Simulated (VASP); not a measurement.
## CuI (Marshite): the band gap up a ladder of functionals

How does the gap of CuI (Marshite) depend on the functional? The levels: LDA, PBE, r2SCAN, TB-mBJ, BLYP, HSE06, PBE-EpsX, PBE0, HSE03, r2SCAN0, PBE + SOC, HSE06 + SOC and TB-mBJ + SOC. LASPH is on for some levels and off for others; the table marks which. The start is a cell from a database of measured crystal structures.

Main program and level: VASP 6.6.1; LDA; plane waves and PAW (Cu, I), in the first sound run; inputs show where later runs differ.

Report form: the programs' logs are mostly left out.

The database entry behind the starting cell differs from later determinations by our own check (about 0.15 % long (mineral sample)), so it need not match the best structure at ambient conditions.

**1. The structure**

Symmetry: F-43m, No. 216, cubic system. The conventional cell has a = 6.063 Å, b = 6.063 Å, c = 6.063 Å, α = 90.00°, β = 90.00°, γ = 90.00°. Nearest to Cu lie 4 I at 2.63 Å. Nearest to I lie 4 Cu at 2.63 Å. Farther neighbours and most contacts between anions are not listed.

**2. Bands with LDA, k 4×4×4**

The mesh alone shows little of the dispersion and can miss band extrema, so KPOINTS_OPT adds a path through the symmetry points after the self-consistent cycle. LDA, the lowest rung, knows the local density alone.

The input, INCAR:

```
SYSTEM = CuI
PREC = Accurate
ENCUT = 400
EDIFF = 1E-06
NELM = 100
ISMEAR = 0
SIGMA = 0.02
LREAL = .FALSE.
ALGO = Normal
GGA = CA
NBANDS = 21
LORBIT = 11
LWAVE = .FALSE.
LCHARG = .FALSE.
KPAR = 4
```

The input, POSCAR:

```
CuI
1.0
    0.0000000000      3.0315000000      3.0315000000
    3.0315000000      0.0000000000      3.0315000000
    3.0315000000      3.0315000000      0.0000000000
Cu I
1 1
Direct
    0.2500000000      0.2500000000      0.2500000000
    0.0000000000      0.0000000000      0.0000000000
```

The input, KPOINTS:

```
Automatic mesh
0
Gamma
4 4 4
0 0 0
```

The input, KPOINTS_OPT:

```
Line mode
16
Line-mode
Reciprocal
  0.00000000   0.00000000   0.00000000 GAMMA
  0.50000000   0.00000000   0.50000000 X

  0.50000000   0.00000000   0.50000000 X
  0.50000000   0.25000000   0.75000000 W

  0.50000000   0.25000000   0.75000000 W
  0.37500000   0.37500000   0.75000000 K

  0.37500000   0.37500000   0.75000000 K
  0.00000000   0.00000000   0.00000000 GAMMA

  0.00000000   0.00000000   0.00000000 GAMMA
  0.50000000   0.50000000   0.50000000 L

  0.50000000   0.50000000   0.50000000 L
  0.62500000   0.25000000   0.62500000 U

  0.62500000   0.25000000   0.62500000 U
  0.50000000   0.25000000   0.75000000 W

  0.50000000   0.25000000   0.75000000 W
  0.50000000   0.50000000   0.50000000 L

  0.50000000   0.50000000   0.50000000 L
  0.37500000   0.37500000   0.75000000 K

  0.62500000   0.25000000   0.62500000 U
  0.50000000   0.00000000   0.50000000 X
```

The projector-augmented-wave data sets are Cu and I (PBE family, release 64).

Started as:

```
$ mpirun -np 4 vasp_std
```

Run time: 8 s. Hardware: 4 MPI ranks of Intel Xeon 6975P-C (Granite Rapids), shared host; peak memory 0.56 GiB; 30 s of CPU time.

Spin-orbit coupling is off here; with elements this heavy it splits and shifts levels by tenths of an eV or more. The PAW data sets were made with PBE, though LDA sets exist; this is a small mismatch. At this level the cell is under a tension of 4.1 GPa, so at these settings it is away from equilibrium.

This step gave:

```yaml
scf_cycles: 14
electrons: 18
bands: 21
irreducible_k_points: 8
symmetry_operations: 24
free_energy_toten: -6.909 eV
fermi_energy: 4.242 eV
pressure: -4.111 GPa
metallic: no
least_gap_on_mesh_and_path: 0.9776 eV
least_direct_gap_on_mesh_and_path: 0.9777 eV
valence_top_at_k: 0, 0, 0
conduction_bottom_at_k: 0, 0, 0
least_direct_gap_at_k: 0, 0, 0
```

Electronic bands along the path, in eV, zero at the valence-band top; v1 is the highest filled band, c1 the lowest empty one:

```
          point     v4     v3     v2     v1    c1    c2    c3    c4
              Γ  -1.93   0.00   0.00   0.00  0.98  4.84  4.84  4.84
0.53 of the way  -1.88  -1.22  -0.99  -0.99  3.11  3.27  6.89  6.95
              X  -1.87  -1.84  -1.55  -1.55  2.59  2.82  9.03  9.69
0.53 of the way  -1.96  -1.85  -1.63  -1.39  3.37  3.52  7.55  7.67
              W  -1.97  -1.85  -1.68  -1.32  4.47  4.57  5.93  6.26
0.47 of the way  -1.92  -1.81  -1.65  -1.31  3.65  4.58  6.53  6.89
              K  -1.90  -1.78  -1.58  -1.29  3.00  4.56  7.42  7.81
0.53 of the way  -1.91  -1.33  -1.03  -0.35  2.91  4.78  5.52  5.54
              Γ  -1.93   0.00   0.00   0.00  0.98  4.84  4.84  4.84
0.47 of the way  -1.94  -1.26  -0.34  -0.34  2.14  5.21  5.36  5.36
              L  -1.90  -1.85  -0.73  -0.73  2.04  5.37  5.37  7.23
0.47 of the way  -1.91  -1.81  -1.23  -0.93  2.99  4.80  6.11  7.09
              U  -1.90  -1.78  -1.58  -1.29  3.00  4.56  7.42  7.81
0.47 of the way  -1.92  -1.81  -1.64  -1.31  3.51  4.58  6.68  7.01
              W  -1.97  -1.85  -1.68  -1.32  4.47  4.57  5.93  6.26
0.47 of the way  -1.92  -1.79  -1.40  -1.07  3.53  4.56  6.14  7.41
              L  -1.90  -1.85  -0.73  -0.73  2.04  5.37  5.37  7.23
0.47 of the way  -1.91  -1.81  -1.23  -0.93  2.99  4.80  6.11  7.09
              K  -1.90  -1.78  -1.58  -1.29  3.00  4.56  7.42  7.81
      jump to U  -1.90  -1.78  -1.58  -1.29  3.00  4.56  7.42  7.81
0.53 of the way  -1.88  -1.86  -1.55  -1.49  2.75  3.24  8.37  9.00
              X  -1.87  -1.84  -1.55  -1.55  2.59  2.82  9.03  9.69
```

Of the projections kept (Cu, I), the largest for each band there; the rest of the weight can lie on other orbitals:

```
point       v4       v3       v2       v1       c1       c2       c3       c4
    Γ  Cu 0.99  Cu 0.66  Cu 0.66  Cu 0.66  Cu 0.57  Cu 0.61  Cu 0.61  Cu 0.61
    X  Cu 0.98  Cu 1.00  Cu 0.93  Cu 0.93  Cu 0.66  Cu 0.68   I 0.77   I 0.51
    W  Cu 0.97  Cu 1.00  Cu 0.99  Cu 0.94  Cu 0.50   I 0.63  Cu 0.60   I 0.57
    K  Cu 1.00  Cu 0.98  Cu 0.97  Cu 0.88  Cu 0.66   I 0.56   I 0.69   I 0.59
    Γ  Cu 0.99  Cu 0.66  Cu 0.66  Cu 0.66  Cu 0.57  Cu 0.61  Cu 0.61  Cu 0.61
    L  Cu 1.00  Cu 0.99  Cu 0.75  Cu 0.75  Cu 0.65  Cu 0.55  Cu 0.55   I 0.72
```

The gap is 0.98 eV, direct at Γ.

**3. Bands with PBE, k 4×4×4**

This step: PBE; plane waves and PAW (Cu, I) (VASP 6.6.1).

PBE, the usual starting point, adds the gradient of the density.

Changes to INCAR since step 2:

```diff
@@ -9,3 +9,3 @@
 ALGO = Normal
-GGA = CA
+GGA = PE
 NBANDS = 21
```

POSCAR is that of step 2.

KPOINTS is that of step 2.

KPOINTS_OPT is that of step 2.

Started as:

```
$ mpirun -np 4 vasp_std
```

Wall time 8.2 s (4 MPI ranks); peak memory 0.59 GiB; 31 s of CPU time.

This step gave:

| Item | Value |
| --- | --- |
| SCF cycles | 13 |
| free energy (TOTEN) | -5.527 eV |
| Fermi energy | 4.614 eV |
| pressure | 0.4063 GPa |
| least gap on mesh and path | 1.136 eV |
| least direct gap on mesh and path | 1.136 eV |

Electronic bands along the path, in eV, zero at the valence-band top; v1 is the highest filled band, c1 the lowest empty one:

```
          point     v4     v3     v2     v1    c1    c2    c3    c4
              Γ  -1.86   0.00   0.00   0.00  1.14  4.86  4.86  4.86
0.53 of the way  -1.81  -1.16  -0.95  -0.95  3.17  3.38  6.97  6.97
              X  -1.80  -1.77  -1.50  -1.50  2.71  2.90  9.19  9.75
0.53 of the way  -1.89  -1.78  -1.56  -1.34  3.47  3.58  7.64  7.73
              W  -1.90  -1.78  -1.61  -1.26  4.49  4.65  6.01  6.36
0.47 of the way  -1.85  -1.75  -1.58  -1.26  3.72  4.64  6.60  6.98
              K  -1.83  -1.72  -1.51  -1.25  3.09  4.61  7.52  7.83
0.53 of the way  -1.84  -1.27  -0.99  -0.34  3.00  4.88  5.53  5.61
              Γ  -1.86   0.00   0.00   0.00  1.14  4.86  4.86  4.86
0.47 of the way  -1.87  -1.21  -0.34  -0.34  2.25  5.31  5.38  5.38
              L  -1.83  -1.78  -0.71  -0.71  2.15  5.40  5.40  7.40
0.47 of the way  -1.84  -1.74  -1.18  -0.91  3.07  4.87  6.13  7.19
              U  -1.83  -1.72  -1.51  -1.25  3.09  4.61  7.52  7.83
0.47 of the way  -1.85  -1.74  -1.57  -1.26  3.59  4.63  6.75  7.10
              W  -1.90  -1.78  -1.61  -1.26  4.49  4.65  6.01  6.36
0.47 of the way  -1.85  -1.73  -1.35  -1.03  3.59  4.65  6.18  7.48
              L  -1.83  -1.78  -0.71  -0.71  2.15  5.40  5.40  7.40
0.47 of the way  -1.84  -1.74  -1.18  -0.91  3.07  4.87  6.13  7.19
              K  -1.83  -1.72  -1.51  -1.25  3.09  4.61  7.52  7.83
      jump to U  -1.83  -1.72  -1.51  -1.25  3.09  4.61  7.52  7.83
0.53 of the way  -1.81  -1.79  -1.49  -1.44  2.85  3.32  8.47  9.03
              X  -1.80  -1.77  -1.50  -1.50  2.71  2.90  9.19  9.75
```

Of the projections kept (Cu, I), the largest for each band there; the rest of the weight can lie on other orbitals:

```
point       v4       v3       v2       v1       c1       c2       c3       c4
    Γ  Cu 0.99  Cu 0.67  Cu 0.67  Cu 0.67  Cu 0.57  Cu 0.60  Cu 0.60  Cu 0.60
    X  Cu 0.98  Cu 1.00  Cu 0.93  Cu 0.93  Cu 0.65  Cu 0.67   I 0.77   I 0.52
    W  Cu 0.97  Cu 1.00  Cu 0.99  Cu 0.94   I 0.51   I 0.63  Cu 0.58   I 0.58
    K  Cu 1.00  Cu 0.98  Cu 0.97  Cu 0.89  Cu 0.65   I 0.56   I 0.69   I 0.60
    Γ  Cu 0.99  Cu 0.67  Cu 0.67  Cu 0.67  Cu 0.57  Cu 0.60  Cu 0.60  Cu 0.60
    L  Cu 1.00  Cu 0.99  Cu 0.76  Cu 0.76  Cu 0.65  Cu 0.54  Cu 0.54   I 0.72
```

The gap is 1.14 eV, direct at Γ. Against LDA that is +0.16 eV; the cost is about the same.

**4. Bands with r2SCAN, k 4×4×4**

This step: r2SCAN; plane waves and PAW (Cu, I) (VASP 6.6.1).

r2SCAN adds the kinetic-energy density, costs more than a GGA and is run with LASPH.

Changes to INCAR since step 3:

```diff
@@ -9,3 +9,4 @@
 ALGO = Normal
-GGA = PE
+METAGGA = R2SCAN
+LASPH = .TRUE.
 NBANDS = 21
```

POSCAR is that of step 3.

KPOINTS is that of step 3.

KPOINTS_OPT is that of step 3.

Started as:

```
$ mpirun -np 4 vasp_std
```

Elapsed: 30 s, on 4 MPI ranks; peak memory 0.63 GiB.

The PAW data sets were made with PBE, which is usual practice but a small mismatch for other functionals.

The electronic bands at the labelled points (eV, zero at the valence-band top; v1 is the highest filled band, c1 the lowest empty one):

```
          point     v4     v3     v2     v1    c1    c2    c3     c4
              Γ  -1.83   0.00   0.00   0.00  1.61  5.24  5.24   5.24
0.53 of the way  -1.79  -1.11  -0.95  -0.95  3.49  3.73  7.40   7.43
              X  -1.76  -1.74  -1.50  -1.50  2.93  3.18  9.79  10.40
0.53 of the way  -1.87  -1.75  -1.56  -1.33  3.71  3.90  8.09   8.23
              W  -1.90  -1.75  -1.59  -1.25  4.86  4.89  6.49   6.69
0.47 of the way  -1.84  -1.72  -1.56  -1.24  4.02  4.95  7.03   7.39
              K  -1.81  -1.70  -1.49  -1.25  3.37  4.93  7.94   8.30
0.53 of the way  -1.81  -1.25  -0.98  -0.34  3.44  5.22  5.93   5.94
              Γ  -1.83   0.00   0.00   0.00  1.61  5.24  5.24   5.24
0.47 of the way  -1.85  -1.18  -0.34  -0.34  2.68  5.68  5.77   5.77
              L  -1.81  -1.77  -0.71  -0.71  2.54  5.74  5.74   7.71
0.47 of the way  -1.82  -1.73  -1.16  -0.91  3.45  5.16  6.51   7.60
              U  -1.81  -1.70  -1.49  -1.25  3.37  4.93  7.94   8.30
0.47 of the way  -1.83  -1.72  -1.55  -1.24  3.88  4.95  7.17   7.53
              W  -1.90  -1.75  -1.59  -1.25  4.86  4.89  6.49   6.69
0.47 of the way  -1.83  -1.71  -1.33  -1.03  3.98  4.91  6.58   7.87
              L  -1.81  -1.77  -0.71  -0.71  2.54  5.74  5.74   7.71
0.47 of the way  -1.82  -1.73  -1.16  -0.91  3.45  5.16  6.51   7.60
              K  -1.81  -1.70  -1.49  -1.25  3.37  4.93  7.94   8.30
      jump to U  -1.81  -1.70  -1.49  -1.25  3.37  4.93  7.94   8.30
0.53 of the way  -1.78  -1.77  -1.48  -1.44  3.10  3.59  9.00   9.58
              X  -1.76  -1.74  -1.50  -1.50  2.93  3.18  9.79  10.40
```

Of the projections kept (Cu, I), the largest for each band there; the rest of the weight can lie on other orbitals:

```
point       v4       v3       v2       v1       c1       c2       c3       c4
    Γ  Cu 0.99  Cu 0.69  Cu 0.69  Cu 0.69  Cu 0.56  Cu 0.60  Cu 0.60  Cu 0.60
    X  Cu 0.98  Cu 1.00  Cu 0.94  Cu 0.94  Cu 0.65  Cu 0.68   I 0.75   I 0.51
    W  Cu 0.97  Cu 1.00  Cu 0.99  Cu 0.94   I 0.63  Cu 0.51  Cu 0.57   I 0.58
    K  Cu 1.00  Cu 0.98  Cu 0.97  Cu 0.90  Cu 0.65   I 0.55   I 0.68   I 0.61
    Γ  Cu 0.99  Cu 0.69  Cu 0.69  Cu 0.69  Cu 0.56  Cu 0.60  Cu 0.60  Cu 0.60
    L  Cu 1.00  Cu 0.99  Cu 0.78  Cu 0.78  Cu 0.65  Cu 0.54  Cu 0.54   I 0.71
```

The gap is 1.61 eV, direct at Γ. Against LDA that is +0.63 eV; this run took 3.8 times the core time.

**5. Bands with TB-mBJ, k 4×4×4**

This step: TB-mBJ; plane waves and PAW (Cu, I) (VASP 6.6.1).

TB-mBJ is a local potential fitted to gaps: it costs far less than a hybrid but gives no energy.

Changes to INCAR since step 4:

```diff
@@ -4,3 +4,3 @@
 EDIFF = 1E-06
-NELM = 100
+NELM = 150
 ISMEAR = 0
@@ -9,3 +9,3 @@
 ALGO = Normal
-METAGGA = R2SCAN
+METAGGA = MBJ
 LASPH = .TRUE.
```

POSCAR is that of step 4.

KPOINTS is that of step 4.

KPOINTS_OPT is that of step 4.

Started as:

```
$ mpirun -np 4 vasp_std
```

It took 24 s on 4 MPI ranks; peak memory 0.64 GiB; 92 s of CPU time.

This functional is a potential without an energy, so its energies, forces and stress mean nothing and are not read.

The electronic bands at the labelled points (eV, zero at the valence-band top; v1 is the highest filled band, c1 the lowest empty one):

```
          point     v4     v3     v2     v1    c1    c2    c3     c4
              Γ  -1.47   0.00   0.00   0.00  2.20  5.30  5.30   5.31
0.53 of the way  -1.42  -0.82  -0.77  -0.77  3.76  4.04  7.34   7.35
              X  -1.38  -1.38  -1.21  -1.21  3.23  3.46  9.86  10.39
0.53 of the way  -1.52  -1.38  -1.24  -1.03  3.93  4.11  8.05   8.17
              W  -1.54  -1.38  -1.27  -0.96  4.95  5.03  6.58   6.69
0.47 of the way  -1.49  -1.36  -1.24  -0.96  4.22  5.07  7.02   7.39
              K  -1.45  -1.36  -1.16  -0.99  3.64  5.05  7.89   8.11
0.53 of the way  -1.45  -0.97  -0.77  -0.26  3.79  5.34  5.97   6.01
              Γ  -1.47   0.00   0.00   0.00  2.20  5.30  5.30   5.31
0.47 of the way  -1.48  -0.91  -0.27  -0.27  3.12  5.78  5.78   5.82
              L  -1.45  -1.43  -0.58  -0.58  2.95  5.71  5.71   8.13
0.47 of the way  -1.46  -1.38  -0.90  -0.72  3.75  5.26  6.42   7.65
              U  -1.45  -1.36  -1.16  -0.99  3.64  5.05  7.89   8.11
0.47 of the way  -1.48  -1.36  -1.23  -0.96  4.10  5.07  7.15   7.52
              W  -1.54  -1.38  -1.27  -0.96  4.95  5.03  6.58   6.69
0.47 of the way  -1.47  -1.36  -1.04  -0.81  4.23  5.03  6.57   7.74
              L  -1.45  -1.43  -0.58  -0.58  2.95  5.71  5.71   8.13
0.47 of the way  -1.46  -1.38  -0.90  -0.72  3.75  5.26  6.42   7.65
              K  -1.45  -1.36  -1.16  -0.99  3.64  5.05  7.89   8.11
      jump to U  -1.45  -1.36  -1.16  -0.99  3.64  5.05  7.89   8.11
0.53 of the way  -1.42  -1.40  -1.17  -1.15  3.38  3.83  8.98   9.37
              X  -1.38  -1.38  -1.21  -1.21  3.23  3.46  9.86  10.39
```

Of the projections kept (Cu, I), the largest for each band there; the rest of the weight can lie on other orbitals:

```
point       v4       v3       v2       v1       c1       c2       c3       c4
    Γ  Cu 0.99  Cu 0.75  Cu 0.75  Cu 0.75  Cu 0.55  Cu 0.55  Cu 0.55  Cu 0.55
    X  Cu 0.98  Cu 1.00  Cu 0.95  Cu 0.95  Cu 0.60  Cu 0.67   I 0.72   I 0.55
    W  Cu 0.97  Cu 1.00  Cu 0.99  Cu 0.95   I 0.64  Cu 0.52  Cu 0.51   I 0.62
    K  Cu 0.99  Cu 0.98  Cu 0.97  Cu 0.92  Cu 0.62   I 0.55   I 0.70   I 0.66
    Γ  Cu 0.99  Cu 0.75  Cu 0.75  Cu 0.75  Cu 0.55  Cu 0.55  Cu 0.55  Cu 0.55
    L  Cu 1.00  Cu 0.99  Cu 0.83  Cu 0.83  Cu 0.63  Cu 0.50  Cu 0.50   I 0.73
```

The gap is 2.20 eV, direct at Γ. Against LDA that is +1.22 eV; this run took 3 times the core time.

**6. Bands with BLYP, k 4×4×4**

This step: BLYP; plane waves and PAW (Cu, I) (VASP 6.6.1).

BLYP comes from molecular chemistry and underbinds dense solids.

The input, INCAR:

```
SYSTEM = CuI
PREC = Accurate
ENCUT = 400
EDIFF = 1E-06
NELM = 100
ISMEAR = 0
SIGMA = 0.02
LREAL = .FALSE.
ALGO = Normal
GGA = B5
ALDAX = 1
AGGAX = 1
AGGAC = 1
ALDAC = 0
NBANDS = 21
LORBIT = 11
LWAVE = .FALSE.
LCHARG = .FALSE.
KPAR = 4
```

POSCAR is that of step 5.

KPOINTS is that of step 5.

KPOINTS_OPT is that of step 5.

Started as:

```
$ mpirun -np 4 vasp_std
```

It took 10 s on 4 MPI ranks; peak memory 0.58 GiB; 40 s of CPU time.

At this level the cell is under a pressure of 3.7 GPa, so at these settings it is away from equilibrium.

Electronic bands along the path, in eV, zero at the valence-band top; v1 is the highest filled band, c1 the lowest empty one:

```
          point     v4     v3     v2     v1    c1    c2    c3    c4
              Γ  -1.88   0.00   0.00   0.00  1.21  4.97  4.97  4.97
0.53 of the way  -1.84  -1.18  -0.96  -0.96  3.23  3.53  7.07  7.07
              X  -1.82  -1.80  -1.52  -1.52  2.88  2.96  9.30  9.81
0.53 of the way  -1.90  -1.80  -1.59  -1.36  3.63  3.64  7.76  7.84
              W  -1.91  -1.80  -1.64  -1.28  4.49  4.81  6.13  6.53
0.47 of the way  -1.87  -1.77  -1.61  -1.27  3.81  4.74  6.72  7.12
              K  -1.86  -1.74  -1.54  -1.26  3.20  4.71  7.66  7.92
0.53 of the way  -1.86  -1.30  -0.99  -0.34  3.03  5.02  5.63  5.75
              Γ  -1.88   0.00   0.00   0.00  1.21  4.97  4.97  4.97
0.47 of the way  -1.89  -1.22  -0.34  -0.34  2.31  5.44  5.49  5.49
              L  -1.86  -1.81  -0.71  -0.71  2.21  5.52  5.52  7.61
0.47 of the way  -1.87  -1.77  -1.19  -0.91  3.13  5.01  6.24  7.33
              U  -1.86  -1.74  -1.54  -1.26  3.20  4.71  7.66  7.92
0.47 of the way  -1.87  -1.76  -1.60  -1.27  3.68  4.73  6.87  7.24
              W  -1.91  -1.80  -1.64  -1.28  4.49  4.81  6.13  6.53
0.47 of the way  -1.87  -1.75  -1.36  -1.04  3.63  4.81  6.29  7.64
              L  -1.86  -1.81  -0.71  -0.71  2.21  5.52  5.52  7.61
0.47 of the way  -1.87  -1.77  -1.19  -0.91  3.13  5.01  6.24  7.33
              K  -1.86  -1.74  -1.54  -1.26  3.20  4.71  7.66  7.92
      jump to U  -1.86  -1.74  -1.54  -1.26  3.20  4.71  7.66  7.92
0.53 of the way  -1.83  -1.82  -1.51  -1.46  2.99  3.42  8.58  9.12
              X  -1.82  -1.80  -1.52  -1.52  2.88  2.96  9.30  9.81
```

Of the projections kept (Cu, I), the largest for each band there; the rest of the weight can lie on other orbitals:

```
point       v4       v3       v2       v1       c1       c2       c3       c4
    Γ  Cu 0.99  Cu 0.66  Cu 0.66  Cu 0.66  Cu 0.58  Cu 0.61  Cu 0.61  Cu 0.61
    X  Cu 0.98  Cu 1.00  Cu 0.93  Cu 0.93  Cu 0.65  Cu 0.67   I 0.77   I 0.51
    W  Cu 0.97  Cu 1.00  Cu 0.99  Cu 0.93  Cu 0.50   I 0.64  Cu 0.59   I 0.57
    K  Cu 1.00  Cu 0.98  Cu 0.97  Cu 0.88  Cu 0.64   I 0.56   I 0.68   I 0.59
    Γ  Cu 0.99  Cu 0.66  Cu 0.66  Cu 0.66  Cu 0.58  Cu 0.61  Cu 0.61  Cu 0.61
    L  Cu 1.00  Cu 0.99  Cu 0.75  Cu 0.75  Cu 0.65  Cu 0.55  Cu 0.55   I 0.71
```

The gap is 1.21 eV, direct at Γ. Against LDA that is +0.23 eV; this run took 1.3 times the core time.

**7. Starting orbitals for the hybrid with PBE, k 4×4×4**

This step: PBE; plane waves and PAW (Cu, I) (VASP 6.6.1).

A hybrid converges badly from random orbitals, so a cheap semilocal run writes a WAVECAR on the same mesh first.

The input, INCAR:

```
SYSTEM = CuI
PREC = Accurate
ENCUT = 400
EDIFF = 1E-05
NELM = 100
ISMEAR = 0
SIGMA = 0.02
LREAL = .FALSE.
ALGO = Normal
GGA = PE
NBANDS = 15
LORBIT = 11
LWAVE = .TRUE.
LCHARG = .FALSE.
KPAR = 4
```

POSCAR is that of step 6.

KPOINTS is that of step 6.

Started as:

```
$ mpirun -np 4 vasp_std
```

Elapsed: 1.8 s, on 4 MPI ranks; peak memory 0.54 GiB.

The gap is read on the k-mesh alone, so it is an upper bound where the band edges lie off the mesh.

A gap read on the k-mesh alone can miss the band edges.

Numbers from this step:

```yaml
bands: 15
free_energy_toten: -5.527 eV
fermi_energy: 4.546 eV
pressure: 0.7679 GPa
gap_on_the_k_mesh: 1.137 eV
least_direct_gap_on_the_k_mesh: 1.137 eV
```

(Continued in part 2 of 3.)

[Lines on the potential files, build, host, timing and source positions are cut from VASP's logs without a mark.]

[Logs are printed without paths, hosts, clocks, repeated set-up lines and the standing remarks that a program may print on its own settings, such as how far it seeks lower states.]

[Hosts, paths, dates, database ids (printed as entryN), source tags and the programs' standing remarks are cut or masked in the printed files.]

[A measured line is paired with the nearest computed mode of its activity, which favours agreement.]

[In band tables of VASP the shares of atoms and orbitals are scaled to a sum of 1 inside the atoms' spheres.]
